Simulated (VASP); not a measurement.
# NbRh (P4/mmm) in VASP: a series of runs

The runs below take NbRh through single point, relaxation of cell and atoms, with PBEsol.

Program: VASP 6.6.1. These are calculated values, not measurements. Logs are shortened: lines on timing, memory, paths and dates and some standing lists are left out, and cuts for length are marked.

### 1 Starting point

Symmetry: P4/mmm, No. 123, tetragonal system. The conventional cell has a = 2.827 Å, b = 2.827 Å, c = 3.834 Å, α = 90.00°, β = 90.00°, γ = 90.00°. Around Nb (site symmetry 4/mmm) lie 8 Rh at 2.77 Å and 4 Nb at 2.83 Å. Rh (site symmetry 4/mmm) is surrounded by 8 Nb at 2.77 Å and 4 Rh at 2.83 Å.

### 2 Single point, PBEsol

Contents of INCAR:

```
PREC     = Accurate       # precision mode
ENCUT    = 520            # plane-wave cutoff, eV
EDIFF    = 1E-6           # SCF threshold, eV
ISMEAR   = 0              # smearing method
SIGMA    = 0.1            # smearing width, eV
LREAL    = F              # projectors in reciprocal space
LASPH    = T              # aspherical terms in the spheres
NELM     = 100            # most SCF steps
ALGO     = Normal         # electronic algorithm
ISIF     = 2              # what is computed and relaxed
LWAVE    = F              # write WAVECAR
LCHARG   = T              # write CHGCAR
GGA      = PS             # functional
LELF     = T              # ELF
LVHAR    = T            
NBANDS   = 21             # bands
```

Contents of KPOINTS:

```
Automatic mesh
0
Gamma
  14 14 12
```

Contents of POSCAR:

```
NbRh
1.0
    2.8274428271      0.0000000000      0.0000000000
    0.0000000000      2.8274428271      0.0000000000
    0.0000000000      0.0000000000      3.8341477406
Nb Rh
1 1
Direct
    0.0000000000      0.0000000000      0.0000000000
    0.5000000000      0.5000000000      0.5000000000
```

Potentials or basis: VASP PAW PBE potentials, release 64 (Nb_sv, Rh_pv).

On the command line:

```sh
cat potpaw_PBE.64/Nb_sv/POTCAR potpaw_PBE.64/Rh_pv/POTCAR > POTCAR
mpirun -np 1 vasp_std > vasp.out
```

OUTCAR:

```text
PREC = Accurate
   ENCUT = 520
   EDIFF = 1E-6
   ISMEAR = 0
   LREAL = F
   LASPH = T
   NELM = 100
   ISIF = 2
   GGA = PS

 ion  position               nearest neighbor table
   1  0.000  0.000  0.000-   2 2.77   2 2.77   2 2.77   2 2.77   2 2.77   2 2.77   2 2.77   2 2.77

   2  0.500  0.500  0.500-   1 2.77   1 2.77   1 2.77   1 2.77   1 2.77   1 2.77   1 2.77   1 2.77

  LATTYP: Found a simple tetragonal cell.
 ALAT       =     2.8274428271
 C/A-ratio  =     1.3560478408

  Lattice vectors:

 A1 = (   2.8274428271,   0.0000000000,   0.0000000000)
 A2 = (   0.0000000000,   2.8274428271,   0.0000000000)
 A3 = (   0.0000000000,   0.0000000000,   3.8341477406)

Analysis of symmetry for initial positions (statically):
=====================================================================
 Subroutine PRICEL returns:
 Original cell was already a primitive cell.

 Routine SETGRP: Setting up the symmetry group for a
 simple tetragonal supercell.

 Subroutine GETGRP returns: Found 16 space group operations
 (whereof 16 operations were pure point group operations)
 out of a pool of 16 trial point group operations.

The static configuration has the point symmetry D_4h.

Analysis of symmetry for dynamics (positions and initial velocities):
=====================================================================
 Subroutine PRICEL returns:
 Original cell was already a primitive cell.

 Routine SETGRP: Setting up the symmetry group for a
 simple tetragonal supercell.

 Subroutine GETGRP returns: Found 16 space group operations
 (whereof 16 operations were pure point group operations)
 out of a pool of 16 trial point group operations.

The dynamic configuration has the point symmetry D_4h.

 Subroutine INISYM returns: Found 16 space group operations
 (whereof 16 operations are pure point group operations),
 and found     1 'primitive' translations

----------------------------------------------------------------------------------------

                                     Primitive cell

  volume of cell :      30.6518

  direct lattice vectors                    reciprocal lattice vectors
     2.827442827  0.000000000  0.000000000     0.353676471  0.000000000  0.000000000
     0.000000000  2.827442827  0.000000000     0.000000000  0.353676471  0.000000000
     0.000000000  0.000000000  3.834147741     0.000000000  0.000000000  0.260814154

  length of vectors
     2.827442827  2.827442827  3.834147741     0.353676471  0.353676471  0.260814154

  position of ions in fractional coordinates (direct lattice)
     0.000000000  0.000000000  0.000000000
     0.500000000  0.500000000  0.500000000

  ion indices of the primitive-cell ions
   primitive index   ion index
                 1           1
                 2           2

----------------------------------------------------------------------------------------

 KPOINTS: Automatic mesh

Automatic generation of k-mesh.
 Grid dimensions read from file:
 generate k-points for:   14   14   12

 Generating k-lattice:

  Cartesian coordinates                     Fractional coordinates (reciprocal lattice)
     0.025262605  0.000000000  0.000000000     0.071428571  0.000000000  0.000000000
     0.000000000  0.025262605  0.000000000     0.000000000  0.071428571  0.000000000
     0.000000000  0.000000000  0.021734513     0.000000000  0.000000000  0.083333333

  Length of vectors
     0.025262605  0.025262605  0.021734513

  Shift w.r.t. Gamma in fractional coordinates (k-lattice)
     0.000000000  0.000000000  0.000000000

 Subroutine IBZKPT returns following result:
 ===========================================

 Found    252 irreducible k-points:

 Following reciprocal coordinates:
            Coordinates               Weight
  0.000000  0.000000  0.000000      1.000000
  0.071429  0.000000  0.000000      4.000000
  0.142857  0.000000  0.000000      4.000000
  0.214286  0.000000  0.000000      4.000000
  0.285714  0.000000  0.000000      4.000000
  0.357143  0.000000  0.000000      4.000000
[... 16 lines left out ...]
  0.285714  0.214286  0.000000      8.000000
  0.357143  0.214286  0.000000      8.000000
 [... further k-points ...]
   k-points           NKPTS =    252   k-points in BZ     NKDIM =    252   number of bands    NBANDS=     21
   number of dos      NEDOS =    301   number of ions     NIONS =      2
   total plane-waves  NPLWV =  17280
   dimension x,y,z NGX =    24 NGY =   24 NGZ =   30
   dimension x,y,z NGXF=    48 NGYF=   48 NGZF=   60
   ions per type =               1   1
   NGX,Y,Z   is equivalent  to a cutoff of  14.11, 14.11, 13.01 a.u.
   NGXF,Y,Z  is equivalent  to a cutoff of  28.22, 28.22, 26.02 a.u.
 SYSTEM =  unknown system
   PREC   = accura    normal or accurate (medium, high low for compatibility)
   ISTART =      0    job   : 0-new  1-cont  2-samecut
   ICHARG =      2    charge: 1-file 2-atom 10-const
   ISPIN  =      1    spin polarized calculation?
   LNONCOLLINEAR =      F non collinear calculations
   LSORBIT =      F    spin-orbit coupling
   LASPH  =      T    aspherical Exc in radial PAW
   ENCUT  =  520.0 eV  38.22 Ry    6.18 a.u.   5.26  5.26  7.13*2*pi/ulx,y,z
   NELM   =    100;   NELMIN=  2; NELMDL= -5     # of ELM steps
   EDIFF  = 0.1E-05   stopping-criterion for ELM
   LREAL  =      F    real-space projection
   EDIFFG = 0.1E-04   stopping-criterion for IOM
   NSW    =      0    number of steps for IOM
   IBRION =     -1    ionic relax: 0-MD 1-quasi-New 2-CG
   NFREE  =      0    steps in history (QN), initial steepest desc. (CG)
   ISIF   =      2    stress and relaxation
   ISYM   =      2    0-nonsym 1-usesym 2-fastsym
   POTIM  = 0.5000    time-step for ionic-motion
   TEBEG  =    0.0;   TEEND  =   0.0 temperature during run
   PSTRESS=    0.0 pullay stress
   NELECT =      28.0000    total number of electrons
   NUPDOWN=      -1.0000    fix difference up-down
   EMIN   =  10.00;   EMAX   =-10.00  energy-range for DOS
   EFERMI =   0.00;   METHOD = LEGACY
   ISMEAR =     0;   SIGMA  =   0.10  broadening in eV -4-tet -1-fermi 0-gaus
   EFERMI_NEDOS =   21; number of points for ismear=-14 and -15
   IALGO  =     38    algorithm
   IMIX   =      4    mixing-type and parameters
     AMIX     =   0.40;   BMIX     =  1.00
     AMIX_MAG =   1.60;   BMIX_MAG =  1.00
  volume/ion in A,a.u.               =      15.33       103.42
  Fermi-wavevector in a.u.,A,eV,Ry     =   1.588457  3.001748 34.330141  2.523194
  Thomas-Fermi vector in A             =   2.687457
   LORBIT       =      0    0 simple, 1 ext, 2 COOP (PROOUT), +10 PAW based schemes
   GGA     = PS    functional components
   LHFCALC =     F    Hartree Fock is set to
   AEXX    =    0.0000 exact exchange contribution
   IVDW    =     0    specifies the selected vdW correction
   LEPSILON=     F    determine dielectric tensor
   LRPA    =     F    only Hartree local field effects (RPA)
 non-spin polarized calculation
 Gauss-broadening in eV      SIGMA  =   0.10
  energy-cutoff  :      520.00
  volume of cell :       30.65
 maximum number of plane-waves:       846
 NGX is ok and might be reduce to    24
   NGX = 11   NGY = 11   NGZ = 15

 number of electron      27.9999997 magnetization

 Free energy of the ion-electron system (eV)
  ---------------------------------------------------
  ext. energy  EPLUGINS =         0.00000000
  ---------------------------------------------------
  free energy    TOTEN  =       -19.94775145 eV

  energy without entropy =      -19.93852207  energy(sigma->0) =      -19.94313676

 E-fermi :  12.0256     XC(G=0): -13.5275

 val. band max:       12.0195929080   @ k =   0.4286   0.1429   0.2500
 cond. band min:      12.0308096162   @ k =   0.4286   0.0000   0.5000
 fundamental gap:      0.0112167082
 Fermi energy:        12.0255981903

 k-point     1 :       0.0000    0.0000    0.0000
  band No.  band energies     occupation
      1     -42.7441      2.00000
      2     -34.4027      2.00000
      3     -34.1713      2.00000
      4     -34.1713      2.00000
      5     -18.8407      2.00000
      6     -18.2745      2.00000
[... 13 lines left out ...]
     20      24.1615      0.00000
     21      24.1615      0.00000

 k-point     2 :       0.0714    0.0000    0.0000
  band No.  band energies     occupation
      1     -42.7383      2.00000
      2     -34.4012      2.00000
      3     -34.1830      2.00000
      4     -34.1702      2.00000
      5     -18.8367      2.00000
      6     -18.3304      2.00000
[... 13 lines left out ...]
     20      23.6397      0.00000
     21      24.5305      0.00000

 k-point     3 :       0.1429    0.0000    0.0000
  band No.  band energies     occupation
      1     -42.7221      2.00000
      2     -34.3970      2.00000
      3     -34.2155      2.00000
      4     -34.1673      2.00000
      5     -18.8252      2.00000
      6     -18.4848      2.00000
[... 13 lines left out ...]
     20      22.4666      0.00000
     21      25.5112      0.00000

 k-point     4 :       0.2143    0.0000    0.0000
  band No.  band energies     occupation
      1     -42.6986      2.00000
      2     -34.3908      2.00000
      3     -34.2623      2.00000
      4     -34.1629      2.00000
      5     -18.8087      2.00000
      6     -18.7027      2.00000
[... 13 lines left out ...]
     20      21.1491      0.00000
     21      25.9444      0.00000

 k-point     5 :       0.2857    0.0000    0.0000
  band No.  band energies     occupation
      1     -42.6723      2.00000
      2     -34.3839      2.00000
      3     -34.3138      2.00000
      4     -34.1581      2.00000
      5     -18.9376      2.00000
      6     -18.7902      2.00000
[... 13 lines left out ...]
     20      22.4702      0.00000
     21      25.3588      0.00000

 k-point     6 :       0.3571    0.0000    0.0000
  band No.  band energies     occupation
      1     -42.6484      2.00000
      2     -34.3777      2.00000
      3     -34.3599      2.00000
      4     -34.1538      2.00000
      5     -19.1436      2.00000
      6     -18.7735      2.00000
[... 13 lines left out ...]
     20      24.0914      0.00000
     21      24.8014      0.00000

 k-point     7 :       0.4286    0.0000    0.0000
  band No.  band energies     occupation
      1     -42.6318      2.00000
      2     -34.3916      2.00000
      3     -34.3734      2.00000
      4     -34.1508      2.00000
      5     -19.2832      2.00000
      6     -18.7620      2.00000
[... 13 lines left out ...]
     20      24.3754      0.00000
     21      25.6393      0.00000
[... 291 lines left out ...]
      1     -42.6093      2.00000
      2     -34.3885      2.00000
      3     -34.3687      2.00000
      4     -34.1959      2.00000
      5     -19.2519      2.00000
      6     -18.7379      2.00000
[... 13 lines left out ...]
     20      24.5330      0.00000
     21      25.6886      0.00000

 k-point    21 :       0.5000    0.1429    0.0000
  band No.  band energies     occupation
      1     -42.6033      2.00000
      2     -34.3998      2.00000
      3     -34.3672      2.00000
      4     -34.1949      2.00000
      5     -19.3004      2.00000
      6     -18.7333      2.00000
[... 13 lines left out ...]
     20      24.4085      0.00000
     21      26.9536      0.00000

 k-point    22 :       0.2143    0.2143    0.0000
  band No.  band energies     occupation
      1     -42.6525      2.00000
      2     -34.3797      2.00000
      3     -34.2555      2.00000
      4     -34.2537      2.00000
      5     -18.7694      2.00000
      6     -18.6752      2.00000
[... 13 lines left out ...]
     20      22.4612      0.00000
     21      23.5331      0.00000

 k-point    23 :       0.2857    0.2143    0.0000
  band No.  band energies     occupation
      1     -42.6259      2.00000
      2     -34.3733      2.00000
      3     -34.3066      2.00000
      4     -34.2503      2.00000
      5     -18.8842      2.00000
      6     -18.7468      2.00000
[... 13 lines left out ...]
     20      23.2285      0.00000
     21      24.0249      0.00000

 k-point    24 :       0.3571    0.2143    0.0000
  band No.  band energies     occupation
      1     -42.6018      2.00000
      2     -34.3676      2.00000
      3     -34.3531      2.00000
      4     -34.2464      2.00000
      5     -19.0832      2.00000
      6     -18.7263      2.00000
[... 13 lines left out ...]
     20      24.3098      0.00000
     21      24.4281      0.00000

 [... further k-points ...]
[... 5 lines left out ...]
  --------------------------------------------------------------------------------------
  -------------------------------------------------------------------------------------
  Total       -0.0384796     -0.0384796     -0.0482921      0.0000000     -0.0000000      0.0000000
  in kB       -2.0113373     -2.0113373     -2.5242385      0.0000000     -0.0000000      0.0000000
  external PRESSURE =      -2.1823044 kB  Pullay stress =       0.0000000 kB

 VOLUME and BASIS-vectors are now :
 -----------------------------------------------------------------------------
  energy-cutoff  :      520.00
  volume of cell :       30.65
      direct lattice vectors                 reciprocal lattice vectors
     2.827442827  0.000000000  0.000000000     0.353676471  0.000000000  0.000000000
     0.000000000  2.827442827  0.000000000     0.000000000  0.353676471  0.000000000
     0.000000000  0.000000000  3.834147741     0.000000000  0.000000000  0.260814154

 POSITION                                       TOTAL-FORCE (eV/Angst)
 -----------------------------------------------------------------------------------
      0.00000      0.00000      0.00000         0.000000      0.000000      0.000000
      1.41372      1.41372      1.91707         0.000000      0.000000      0.000000
 -----------------------------------------------------------------------------------
    total drift:                                0.000000      0.000000     -0.000000

  FREE ENERGIE OF THE ION-ELECTRON SYSTEM (eV)
  ---------------------------------------------------
  free  energy   TOTEN  =       -19.9477514519 eV

  energy  without entropy=      -19.9385220657  energy(sigma->0) =      -19.94313676
```

Wall time 49 s (1 thread of Intel Xeon 6975P-C (Granite Rapids), shared host); peak memory 0.27 GiB.

Results:

| Quantity | Value |
| --- | --- |
| Free energy | -19.9478 eV |
| Pressure | -0.2 GPa |
| Band gap on the k mesh | none (metal or under the smearing width) |

Caveat: the PAW data sets were made with another functional, which shifts forces and pressure a little.

(Part 1 of 2 ends here.)
